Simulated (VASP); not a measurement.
# B4OsW (P-6m2) in VASP: single point with PBEsol

Aim: the single point of B4OsW with PBEsol.

All numbers are computed with VASP 6.6.1; they aren't measurements. Logs are shortened: lines on timing, memory, paths and dates and some standing lists are left out, and cuts for length are marked.

### Step 1. The cell of the first run

Symmetry: P-6m2, No. 187, hexagonal system. The conventional cell has a = 2.920 Å, b = 2.920 Å, c = 7.524 Å, α = 90.00°, β = 90.00°, γ = 120.00°. Within 2.4 Å of B (site symmetry 3m) lie 3 B at 1.82 Å and 1 Os at 2.20 Å and 3 W at 2.30 Å. B (site symmetry 3m) has 3 B at 1.82 Å and 1 W at 2.25 Å and 3 Os at 2.27 Å within 2.4 Å. Os (site symmetry -6m2) has 8 B at 2.20 to 2.27 Å within 2.9 Å. W (site symmetry -6m2) has 8 B at 2.25 to 2.30 Å and 6 W at 2.92 Å within 3.0 Å.

### Step 2. Single point, PBEsol

INCAR reads:

```
SYSTEM = B4OsW
  PREC = Accurate
  ENCUT = 600
  EDIFF = 1E-6
  ISMEAR = 1
  SIGMA = 0.05
  LREAL = .FALSE.
  LASPH = .TRUE.
  NELM = 120
  ALGO = Normal
  ISIF = 2
  LWAVE = .FALSE.
  LCHARG = .TRUE.
  GGA = PS
  LELF = .TRUE.
  LVHAR = .TRUE.
  NBANDS = 26
  GGA_COMPAT = .FALSE.
```

KPOINTS reads:

```
Automatic mesh
0
G
  9 9 3
  0 0 0
```

POSCAR reads:

```
B4OsW
1.0
    2.9204040000      0.0000000000      0.0000000000
   -1.4602020000      2.5291440000      0.0000000000
    0.0000000000      0.0000000000      7.5235130000
B Os W
4 1 1
Direct
    0.0000000000      0.0000000000      0.7071690000
    0.6666670000      0.3333330000      0.7986020000
    0.6666670000      0.3333330000      0.2013980000
    0.0000000000      0.0000000000      0.2928310000
    0.0000000000      0.0000000000      0.0000000000
    0.6666670000      0.3333330000      0.5000000000
```

Potentials or basis: VASP PAW PBE potentials, release 64 (B, Os, W_sv).

Launch:

```sh
cat potpaw_PBE.64/B/POTCAR potpaw_PBE.64/Os/POTCAR potpaw_PBE.64/W_sv/POTCAR > POTCAR
mpirun -np 1 vasp_std > vasp.out
```

OUTCAR:

```text
SYSTEM = B4OsW
   PREC = Accurate
   ENCUT = 600
   EDIFF = 1E-6
   ISMEAR = 1
   LREAL = .FALSE.
   LASPH = .TRUE.
   NELM = 120
   ISIF = 2
   GGA = PS

 ion  position               nearest neighbor table
   1  0.000  0.000  0.707-   2 1.82   2 1.82   2 1.82   5 2.20   6 2.30   6 2.30   6 2.30
   2  0.667  0.333  0.799-   1 1.82   1 1.82   1 1.82   6 2.25   5 2.27   5 2.27   5 2.27
   3  0.667  0.333  0.201-   4 1.82   4 1.82   4 1.82   6 2.25   5 2.27   5 2.27   5 2.27
   4  0.000  0.000  0.293-   3 1.82   3 1.82   3 1.82   5 2.20   6 2.30   6 2.30   6 2.30
   5  0.000  0.000  0.000-   1 2.20   4 2.20   3 2.27   2 2.27   2 2.27   3 2.27   2 2.27   3 2.27

   6  0.667  0.333  0.500-   2 2.25   3 2.25   1 2.30   4 2.30   1 2.30   4 2.30   1 2.30   4 2.30

  LATTYP: Found a hexagonal cell.
 ALAT       =     2.9204040000
 C/A-ratio  =     2.5761891163

  Lattice vectors:

 A1 = (   2.9204040000,   0.0000000000,   0.0000000000)
 A2 = (  -1.4602020000,   2.5291440000,   0.0000000000)
 A3 = (   0.0000000000,   0.0000000000,   7.5235130000)

Analysis of symmetry for initial positions (statically):
=====================================================================
 Subroutine PRICEL returns:
 Original cell was already a primitive cell.

 Routine SETGRP: Setting up the symmetry group for a
 hexagonal supercell.

 Subroutine GETGRP returns: Found 12 space group operations
 (whereof 12 operations were pure point group operations)
 out of a pool of 24 trial point group operations.

The static configuration has the point symmetry D_3h.

Analysis of symmetry for dynamics (positions and initial velocities):
=====================================================================
 Subroutine PRICEL returns:
 Original cell was already a primitive cell.

 Routine SETGRP: Setting up the symmetry group for a
 hexagonal supercell.

 Subroutine GETGRP returns: Found 12 space group operations
 (whereof 12 operations were pure point group operations)
 out of a pool of 24 trial point group operations.

The dynamic configuration has the point symmetry D_3h.

 Subroutine INISYM returns: Found 12 space group operations
 (whereof 12 operations are pure point group operations),
 and found     1 'primitive' translations

----------------------------------------------------------------------------------------

                                     Primitive cell

[... 98 lines left out ...]
   LREAL  =      F    real-space projection
   EDIFFG = 0.1E-04   stopping-criterion for IOM
   NSW    =      0    number of steps for IOM
   IBRION =     -1    ionic relax: 0-MD 1-quasi-New 2-CG
   NFREE  =      0    steps in history (QN), initial steepest desc. (CG)
   ISIF   =      2    stress and relaxation
   ISYM   =      2    0-nonsym 1-usesym 2-fastsym
   POTIM  = 0.5000    time-step for ionic-motion
   TEBEG  =    0.0;   TEEND  =   0.0 temperature during run
   PSTRESS=    0.0 pullay stress
   NELECT =      34.0000    total number of electrons
   NUPDOWN=      -1.0000    fix difference up-down
   EMIN   =  10.00;   EMAX   =-10.00  energy-range for DOS
   EFERMI =   0.00;   METHOD = LEGACY
   ISMEAR =     1;   SIGMA  =   0.05  broadening in eV -4-tet -1-fermi 0-gaus
   EFERMI_NEDOS =   21; number of points for ismear=-14 and -15
   IALGO  =     38    algorithm
   IMIX   =      4    mixing-type and parameters
     AMIX     =   0.40;   BMIX     =  1.00
     AMIX_MAG =   1.60;   BMIX_MAG =  1.00
  volume/ion in A,a.u.               =       9.26        62.50
  Fermi-wavevector in a.u.,A,eV,Ry     =   1.389810  2.626360 26.280628  1.931572
  Thomas-Fermi vector in A             =   2.513805
   LORBIT       =      0    0 simple, 1 ext, 2 COOP (PROOUT), +10 PAW based schemes
   GGA     = PS    functional components
   LHFCALC =     F    Hartree Fock is set to
   AEXX    =    0.0000 exact exchange contribution
   IVDW    =     0    specifies the selected vdW correction
   LEPSILON=     F    determine dielectric tensor
   LRPA    =     F    only Hartree local field effects (RPA)
 non-spin polarized calculation
 Methfessel and Paxton  Order N= 1 SIGMA  =   0.05
  energy-cutoff  :      600.00
  volume of cell :       55.57
 maximum number of plane-waves:      1872
 NGX is ok and might be reduce to    24
   NGX = 11   NGY = 11   NGZ = 31

 number of electron      34.0000000 magnetization

 Free energy of the ion-electron system (eV)
  ---------------------------------------------------
  ext. energy  EPLUGINS =         0.00000000
  ---------------------------------------------------
  free energy    TOTEN  =       -56.07436866 eV

  energy without entropy =      -56.07298931  energy(sigma->0) =      -56.07390888

 E-fermi :   8.9824     XC(G=0): -13.2213

 val. band max:        8.9693631011   @ k =   0.3333   0.2222   0.3333
 cond. band min:       9.0050433336   @ k =   0.3333   0.1111   0.3333
 fundamental gap:      0.0356802325
 Fermi energy:         8.9824275729

 k-point     1 :       0.0000    0.0000    0.0000
  band No.  band energies     occupation
      1     -64.4982      2.00000
      2     -28.9549      2.00000
      3     -28.3965      2.00000
      4     -28.3965      2.00000
      5      -5.1756      2.00000
      6      -2.9497      2.00000
[... 685 lines left out ...]
     25      17.0577      0.00000
     26      18.9101      0.00000

------------------------ aborting loop because EDIFF is reached ----------------------------------------

  FORCE on cell =-STRESS in cart. coord.  units (eV):
  Direction    XX          YY          ZZ          XY          YZ          ZX
  --------------------------------------------------------------------------------------
  -------------------------------------------------------------------------------------
  Total       -1.2677095     -1.2677095     -0.8290296     -0.0000000     -0.0000000      0.0000000
  in kB      -36.5504867    -36.5504852    -23.9025069     -0.0000000     -0.0000000      0.0000000
  external PRESSURE =     -32.3344929 kB  Pullay stress =       0.0000000 kB

 VOLUME and BASIS-vectors are now :
 -----------------------------------------------------------------------------
  energy-cutoff  :      600.00
  volume of cell :       55.57
      direct lattice vectors                 reciprocal lattice vectors
     2.920404000  0.000000000  0.000000000     0.342418378  0.197695347  0.000000000
    -1.460202000  2.529144000  0.000000000     0.000000000  0.395390693  0.000000000
     0.000000000  0.000000000  7.523513000     0.000000000  0.000000000  0.132916631

 POSITION                                       TOTAL-FORCE (eV/Angst)
 -----------------------------------------------------------------------------------
      0.00000      0.00000      5.32040        -0.000000      0.000000     -0.135109
      1.46020      0.84305      6.00829        -0.000000      0.000000     -0.049190
      1.46020      0.84305      1.51522        -0.000000      0.000000      0.049190
      0.00000      0.00000      2.20312        -0.000000      0.000000      0.135109
      0.00000      0.00000      0.00000        -0.000000      0.000000      0.000000
      1.46020      0.84305      3.76176         0.000000      0.000000      0.000000
 -----------------------------------------------------------------------------------
    total drift:                               -0.001735      0.001002      0.000000

  FREE ENERGIE OF THE ION-ELECTRON SYSTEM (eV)
  ---------------------------------------------------
  free  energy   TOTEN  =       -56.0743686643 eV

  energy  without entropy=      -56.0729893147  energy(sigma->0) =      -56.07390888
```

Run time: 18 s. Hardware: 1 thread of Intel Xeon 6975P-C (Granite Rapids), shared host; peak memory 0.2 GiB.

What came out:

* Free energy: -56.0744 eV
* Pressure: -3.2 GPa
* Largest force: 0.135 eV/Å
* Band gap on the k mesh: zero (band 17 reaches 9.44 eV, above the bottom of band 18 at 8.49 eV)

Forces in eV/Å, atoms in the order of the input:
```
B    0.000  0.000 -0.135
B    0.000  0.000 -0.049
B    0.000  0.000  0.049
B    0.000  0.000  0.135
Os   0.000  0.000  0.000
W    0.000  0.000  0.000
```

Caveat: the PAW data sets were made with another functional, which shifts forces and pressure a little; spin-orbit coupling is left out, which moves the levels of the heavy elements.
